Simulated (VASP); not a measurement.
# GaNi (Pm-3m) in VASP: further runs

Runs on GaNi. Level: PBEsol. Tasks: single point.

Everything below comes from runs of VASP 6.6.1. Logs are shortened: lines on timing, memory, paths and dates and some standing lists are left out, and cuts for length are marked.

## 1. The cell of the first run

Symmetry: Pm-3m, No. 221, cubic system. The conventional cell has a = 2.958 Å, b = 2.958 Å, c = 2.958 Å, α = 90.00°, β = 90.00°, γ = 90.00°. Around Ga (site symmetry m-3m) lie 8 Ni at 2.56 Å. Ni (site symmetry m-3m) has 8 Ga at 2.56 Å as nearest neighbours.

## 2. Single point, PBEsol (strain +0.025 along x and y, +0.025 along z, atoms carried along)

File INCAR:

```
PREC = Accurate
ENCUT = 520
EDIFF = 1E-7
ISMEAR = 0
SIGMA = 0.15
LREAL = False
LASPH = True
NELM = 100
ALGO = Fast
ISIF = 2
LWAVE = False
LCHARG = True
GGA = PS
LELF = True
LVHAR = True
NBANDS = 18
```

File KPOINTS:

```
Automatic mesh
0
Gamma
  16 16 16
```

File POSCAR:

```
GaNi
1.0
    2.9581500000      0.0000000000      0.0000000000
    0.0000000000      2.9581500000      0.0000000000
    0.0000000000      0.0000000000      2.9581500000
Ga Ni
1 1
Direct
    0.0000000000      0.0000000000      0.0000000000
    0.5000000000      0.5000000000      0.5000000000
```

Potentials or basis: VASP PAW PBE potentials, release 64 (Ga_d, Ni).

The run is started by

```console
$ cat potpaw_PBE.64/Ga_d/POTCAR potpaw_PBE.64/Ni/POTCAR > POTCAR
$ mpirun -np 1 vasp_std > vasp.out
```

OUTCAR:

```text
PREC = Accurate
   ENCUT = 520
   EDIFF = 1E-7
   ISMEAR = 0
   LREAL = False
   LASPH = True
   NELM = 100
   ISIF = 2
   GGA = PS

 ion  position               nearest neighbor table
   1  0.000  0.000  0.000-   2 2.56   2 2.56   2 2.56   2 2.56   2 2.56   2 2.56   2 2.56   2 2.56

   2  0.500  0.500  0.500-   1 2.56   1 2.56   1 2.56   1 2.56   1 2.56   1 2.56   1 2.56   1 2.56

  LATTYP: Found a simple cubic cell.
 ALAT       =     2.9581500000

  Lattice vectors:

 A1 = (   2.9581500000,   0.0000000000,   0.0000000000)
 A2 = (   0.0000000000,   2.9581500000,   0.0000000000)
 A3 = (   0.0000000000,   0.0000000000,   2.9581500000)

Analysis of symmetry for initial positions (statically):
=====================================================================
 Subroutine PRICEL returns:
 Original cell was already a primitive cell.

 Routine SETGRP: Setting up the symmetry group for a
 simple cubic supercell.

 Subroutine GETGRP returns: Found 48 space group operations
 (whereof 48 operations were pure point group operations)
 out of a pool of 48 trial point group operations.

The static configuration has the point symmetry O_h .

Analysis of symmetry for dynamics (positions and initial velocities):
=====================================================================
 Subroutine PRICEL returns:
 Original cell was already a primitive cell.

 Routine SETGRP: Setting up the symmetry group for a
 simple cubic supercell.

 Subroutine GETGRP returns: Found 48 space group operations
 (whereof 48 operations were pure point group operations)
 out of a pool of 48 trial point group operations.

The dynamic configuration has the point symmetry O_h .

 Subroutine INISYM returns: Found 48 space group operations
 (whereof 48 operations are pure point group operations),
 and found     1 'primitive' translations

----------------------------------------------------------------------------------------

                                     Primitive cell

  volume of cell :      25.8857

  direct lattice vectors                    reciprocal lattice vectors
     2.958150000  0.000000000  0.000000000     0.338049119  0.000000000  0.000000000
     0.000000000  2.958150000  0.000000000     0.000000000  0.338049119  0.000000000
     0.000000000  0.000000000  2.958150000     0.000000000  0.000000000  0.338049119

  length of vectors
     2.958150000  2.958150000  2.958150000     0.338049119  0.338049119  0.338049119

  position of ions in fractional coordinates (direct lattice)
     0.000000000  0.000000000  0.000000000
     0.500000000  0.500000000  0.500000000

  ion indices of the primitive-cell ions
   primitive index   ion index
                 1           1
                 2           2

----------------------------------------------------------------------------------------

 KPOINTS: Automatic mesh

Automatic generation of k-mesh.
 Grid dimensions read from file:
 generate k-points for:   16   16   16

 Generating k-lattice:

  Cartesian coordinates                     Fractional coordinates (reciprocal lattice)
     0.021128070  0.000000000  0.000000000     0.062500000  0.000000000  0.000000000
     0.000000000  0.021128070  0.000000000     0.000000000  0.062500000  0.000000000
     0.000000000  0.000000000  0.021128070     0.000000000  0.000000000  0.062500000

  Length of vectors
     0.021128070  0.021128070  0.021128070

  Shift w.r.t. Gamma in fractional coordinates (k-lattice)
     0.000000000  0.000000000  0.000000000

 Subroutine IBZKPT returns following result:
 ===========================================

 Found    165 irreducible k-points:

 Following reciprocal coordinates:
            Coordinates               Weight
  0.000000  0.000000  0.000000      1.000000
  0.062500  0.000000  0.000000      6.000000
  0.125000  0.000000  0.000000      6.000000
  0.187500  0.000000  0.000000      6.000000
  0.250000  0.000000  0.000000      6.000000
  0.312500  0.000000  0.000000      6.000000
[... 16 lines left out ...]
  0.437500  0.125000  0.000000     24.000000
  0.500000  0.125000  0.000000     12.000000
 [... further k-points ...]
   k-points           NKPTS =    165   k-points in BZ     NKDIM =    165   number of bands    NBANDS=     18
   number of dos      NEDOS =    301   number of ions     NIONS =      2
   total plane-waves  NPLWV =  13824
   dimension x,y,z NGX =    24 NGY =   24 NGZ =   24
   dimension x,y,z NGXF=    48 NGYF=   48 NGZF=   48
   ions per type =               1   1
   NGX,Y,Z   is equivalent  to a cutoff of  13.49, 13.49, 13.49 a.u.
   NGXF,Y,Z  is equivalent  to a cutoff of  26.98, 26.98, 26.98 a.u.
 SYSTEM =  unknown system
   PREC   = accura    normal or accurate (medium, high low for compatibility)
   ISTART =      0    job   : 0-new  1-cont  2-samecut
   ICHARG =      2    charge: 1-file 2-atom 10-const
   ISPIN  =      1    spin polarized calculation?
   LNONCOLLINEAR =      F non collinear calculations
   LSORBIT =      F    spin-orbit coupling
   LASPH  =      T    aspherical Exc in radial PAW
   ENCUT  =  520.0 eV  38.22 Ry    6.18 a.u.   5.50  5.50  5.50*2*pi/ulx,y,z
   NELM   =    100;   NELMIN=  2; NELMDL= -5     # of ELM steps
   EDIFF  = 0.1E-06   stopping-criterion for ELM
   LREAL  =      F    real-space projection
   EDIFFG = 0.1E-05   stopping-criterion for IOM
   NSW    =      0    number of steps for IOM
   IBRION =     -1    ionic relax: 0-MD 1-quasi-New 2-CG
   NFREE  =      0    steps in history (QN), initial steepest desc. (CG)
   ISIF   =      2    stress and relaxation
   ISYM   =      2    0-nonsym 1-usesym 2-fastsym
   POTIM  = 0.5000    time-step for ionic-motion
   TEBEG  =    0.0;   TEEND  =   0.0 temperature during run
   PSTRESS=    0.0 pullay stress
   NELECT =      23.0000    total number of electrons
   NUPDOWN=      -1.0000    fix difference up-down
   EMIN   =  10.00;   EMAX   =-10.00  energy-range for DOS
   EFERMI =   0.00;   METHOD = LEGACY
   ISMEAR =     0;   SIGMA  =   0.15  broadening in eV -4-tet -1-fermi 0-gaus
   EFERMI_NEDOS =   21; number of points for ismear=-14 and -15
   IALGO  =     68    algorithm
   IMIX   =      4    mixing-type and parameters
     AMIX     =   0.40;   BMIX     =  1.00
     AMIX_MAG =   1.60;   BMIX_MAG =  1.00
  volume/ion in A,a.u.               =      12.94        87.34
  Fermi-wavevector in a.u.,A,eV,Ry     =   1.573852  2.974149 33.701773  2.477010
  Thomas-Fermi vector in A             =   2.675074
   LORBIT       =      0    0 simple, 1 ext, 2 COOP (PROOUT), +10 PAW based schemes
   GGA     = PS    functional components
   LHFCALC =     F    Hartree Fock is set to
   AEXX    =    0.0000 exact exchange contribution
   IVDW    =     0    specifies the selected vdW correction
   LEPSILON=     F    determine dielectric tensor
   LRPA    =     F    only Hartree local field effects (RPA)
 non-spin polarized calculation
 RMM-DIIS sequential band-by-band and
 Gauss-broadening in eV      SIGMA  =   0.15
  energy-cutoff  :      520.00
  volume of cell :       25.89
 maximum number of plane-waves:       739
 NGX is ok and might be reduce to    24
   NGX = 11   NGY = 11   NGZ = 11

 number of electron      22.9999971 magnetization

 Free energy of the ion-electron system (eV)
  ---------------------------------------------------
  ext. energy  EPLUGINS =         0.00000000
  ---------------------------------------------------
  free energy    TOTEN  =       -10.24639799 eV

  energy without entropy =      -10.23666266  energy(sigma->0) =      -10.24153033

 E-fermi :   8.3454     XC(G=0): -12.8156

 val. band max:        8.3327758779   @ k =   0.3750   0.3125   0.1250
 cond. band min:       8.3455255292   @ k =   0.3125   0.1250   0.0625
 fundamental gap:      0.0127496513
 Fermi energy:         8.3454357423

 k-point     1 :       0.0000    0.0000    0.0000
  band No.  band energies     occupation
      1      -6.7406      2.00000
      2      -6.7406      2.00000
      3      -6.4651      2.00000
      4      -6.4651      2.00000
      5      -6.4651      2.00000
      6      -3.2402      2.00000
[... 10 lines left out ...]
     17      18.8160      0.00000
     18      30.6279      0.00000

 k-point     2 :       0.0625    0.0000    0.0000
  band No.  band energies     occupation
      1      -6.7392      2.00000
      2      -6.7322      2.00000
      3      -6.4683      2.00000
      4      -6.4683      2.00000
      5      -6.4645      2.00000
      6      -3.1712      2.00000
[... 10 lines left out ...]
     17      19.4386      0.00000
     18      29.8397      0.00000

 k-point     3 :       0.1250    0.0000    0.0000
  band No.  band energies     occupation
      1      -6.7350      2.00000
      2      -6.7083      2.00000
      3      -6.4773      2.00000
      4      -6.4773      2.00000
      5      -6.4627      2.00000
      6      -2.9639      2.00000
[... 10 lines left out ...]
     17      21.1775      0.00000
     18      28.2568      0.00000

 k-point     4 :       0.1875    0.0000    0.0000
  band No.  band energies     occupation
      1      -6.7287      2.00000
      2      -6.6734      2.00000
      3      -6.4908      2.00000
      4      -6.4908      2.00000
      5      -6.4600      2.00000
      6      -2.6184      2.00000
[... 10 lines left out ...]
     17      23.3469      0.00000
     18      26.4823      0.00000

 k-point     5 :       0.2500    0.0000    0.0000
  band No.  band energies     occupation
      1      -6.7213      2.00000
      2      -6.6333      2.00000
      3      -6.5067      2.00000
      4      -6.5067      2.00000
      5      -6.4568      2.00000
      6      -2.1364      2.00000
[... 10 lines left out ...]
     17      24.8193      0.00000
     18      24.8269      0.00000

 k-point     6 :       0.3125    0.0000    0.0000
  band No.  band energies     occupation
      1      -6.7139      2.00000
      2      -6.5942      2.00000
      3      -6.5225      2.00000
      4      -6.5225      2.00000
      5      -6.4537      2.00000
      6      -1.5224      2.00000
[... 10 lines left out ...]
     17      23.2551      0.00000
     18      23.2560      0.00000

 k-point     7 :       0.3750    0.0000    0.0000
  band No.  band energies     occupation
      1      -6.7076      2.00000
      2      -6.5617      2.00000
      3      -6.5358      2.00000
      4      -6.5358      2.00000
      5      -6.4510      2.00000
      6      -0.7888      2.00000
[... 10 lines left out ...]
     17      21.8121      0.00000
     18      21.8124      0.00000

 k-point     8 :       0.4375    0.0000    0.0000
  band No.  band energies     occupation
      1      -6.7034      2.00000
      2      -6.5447      2.00000
      3      -6.5447      2.00000
      4      -6.5404      2.00000
      5      -6.4492      2.00000
      6       0.0228      2.00000
[... 10 lines left out ...]
     17      20.5609      0.00000
     18      20.5610      0.00000
[... 229 lines left out ...]
     17      23.1954      0.00000
     18      23.5735      0.00000

 k-point    20 :       0.2500    0.1250    0.0000
  band No.  band energies     occupation
      1      -6.7000      2.00000
      2      -6.6151      2.00000
      3      -6.5277      2.00000
      4      -6.5062      2.00000
      5      -6.4704      2.00000
      6      -1.8686      2.00000
[... 10 lines left out ...]
     17      21.8528      0.00000
     18      25.0311      0.00000

 k-point    21 :       0.3125    0.1250    0.0000
  band No.  band energies     occupation
      1      -6.6926      2.00000
      2      -6.5752      2.00000
      3      -6.5464      2.00000
      4      -6.5224      2.00000
      5      -6.4680      2.00000
      6      -1.2621      2.00000
[... 10 lines left out ...]
     17      22.2189      0.00000
     18      23.4521      0.00000

 k-point    22 :       0.3750    0.1250    0.0000
  band No.  band energies     occupation
      1      -6.6865      2.00000
      2      -6.5621      2.00000
      3      -6.5420      2.00000
      4      -6.5362      2.00000
      5      -6.4659      2.00000
      6      -0.5410      2.00000
[... 10 lines left out ...]
     17      22.0520      0.00000
     18      22.6596      0.00000

 k-point    23 :       0.4375    0.1250    0.0000
  band No.  band energies     occupation
      1      -6.6824      2.00000
      2      -6.5726      2.00000
      3      -6.5453      2.00000
      4      -6.5200      2.00000
      5      -6.4646      2.00000
      6       0.2465      2.00000
[... 10 lines left out ...]
     17      20.8621      0.00000
     18      22.9201      0.00000

 k-point    24 :       0.5000    0.1250    0.0000
  band No.  band energies     occupation
      1      -6.6810      2.00000
      2      -6.5763      2.00000
      3      -6.5486      2.00000
      4      -6.5124      2.00000
      5      -6.4641      2.00000
      6       0.7674      2.00000
[... 10 lines left out ...]
     17      20.3588      0.00000
     18      22.7990      0.00000

 [... further k-points ...]
[... 5 lines left out ...]
  --------------------------------------------------------------------------------------
  -------------------------------------------------------------------------------------
  Total       -1.9400059     -1.9400059     -1.9400059      0.0000000     -0.0000000      0.0000000
  in kB     -120.0751285   -120.0751285   -120.0751285      0.0000000     -0.0000000      0.0000000
  external PRESSURE =    -120.0751285 kB  Pullay stress =       0.0000000 kB

 VOLUME and BASIS-vectors are now :
 -----------------------------------------------------------------------------
  energy-cutoff  :      520.00
  volume of cell :       25.89
      direct lattice vectors                 reciprocal lattice vectors
     2.958150000  0.000000000  0.000000000     0.338049119  0.000000000  0.000000000
     0.000000000  2.958150000  0.000000000     0.000000000  0.338049119  0.000000000
     0.000000000  0.000000000  2.958150000     0.000000000  0.000000000  0.338049119

 POSITION                                       TOTAL-FORCE (eV/Angst)
 -----------------------------------------------------------------------------------
      0.00000      0.00000      0.00000         0.000000      0.000000      0.000000
      1.47907      1.47907      1.47907         0.000000      0.000000      0.000000
 -----------------------------------------------------------------------------------
    total drift:                                0.000000      0.000000     -0.000000

  FREE ENERGIE OF THE ION-ELECTRON SYSTEM (eV)
  ---------------------------------------------------
  free  energy   TOTEN  =       -10.2463979922 eV

  energy  without entropy=      -10.2366626610  energy(sigma->0) =      -10.24153033
```

It took 50 s on 1 thread of Intel Xeon Platinum 8375C at 2.90GHz (Ice Lake), shared host; peak memory 0.2 GiB.

What came out:

| Quantity | Value |
| --- | --- |
| Free energy | -10.2464 eV |
| Pressure | -12.0 GPa |
| Band gap on the k mesh | none (metal or under the smearing width) |

Caveat: the PAW data sets were made with another functional, which shifts forces and pressure a little.

## 3. Single point, PBEsol (strain +0.050 along x and y, +0.050 along z, atoms carried along)

File INCAR:

```
SYSTEM = GaNi
PREC = Accurate ; ENCUT = 520
EDIFF = 1E-6 ; ISMEAR = 0
SIGMA = 0.15 ; LREAL = .FALSE.
LASPH = .TRUE. ; NELM = 100
ALGO = Fast ; ISIF = 2
LWAVE = .FALSE. ; LCHARG = .FALSE.
GGA = PS ; NBANDS = 18
```

File KPOINTS:

```
Automatic mesh
0
G
  16 16 16
  0 0 0
```

File POSCAR:

```
GaNi
1.0
    3.0303000000      0.0000000000      0.0000000000
    0.0000000000      3.0303000000      0.0000000000
    0.0000000000      0.0000000000      3.0303000000
Ga Ni
1 1
Direct
    0.0000000000      0.0000000000      0.0000000000
    0.5000000000      0.5000000000      0.5000000000
```

Potentials or basis: VASP PAW PBE potentials, release 64 (Ga_d, Ni).

The run is started by

```console
$ cat potpaw_PBE.64/Ga_d/POTCAR potpaw_PBE.64/Ni/POTCAR > POTCAR
$ mpirun -np 1 vasp_std > vasp.out
```

Run time: 40 s. Hardware: 1 thread of Intel Xeon Platinum 8375C at 2.90GHz (Ice Lake), shared host; peak memory 0.21 GiB.

It converged, with:

- Free energy: -10.0568 eV
- Pressure: -17.8 GPa
- Band gap on the k mesh: none (metal or under the smearing width)

Levels at points of the mesh, in eV from the Fermi level:
| k point | band 10 | band 11 | band 12 | band 13 | band 14 | band 15 |
| --- | --- | --- | --- | --- | --- | --- |
| (0.00, 0.00, 0.00) | -1.15 | -1.15 | 4.55 | 4.55 | 4.55 | 9.44 |
| (0.50, 0.00, 0.00) | -1.82 | -1.14 | -0.52 | 9.02 | 9.02 | 11.00 |
| (0.50, 0.50, 0.00) | -1.48 | -1.48 | -0.77 | 0.96 | 1.93 | 10.09 |
| (0.50, 0.50, 0.50) | -0.75 | -0.29 | 3.37 | 3.37 | 3.37 | 3.63 |

Caveat: so large a pressure means that the cell lies far from this level's equilibrium, or that cutoff or potentials fall short; the potentials were made for another functional, which shifts forces and pressure. Spin polarisation is off, so any magnetic state and its effect on volume and gap are missing.

(Part 1 of 2 ends here.)
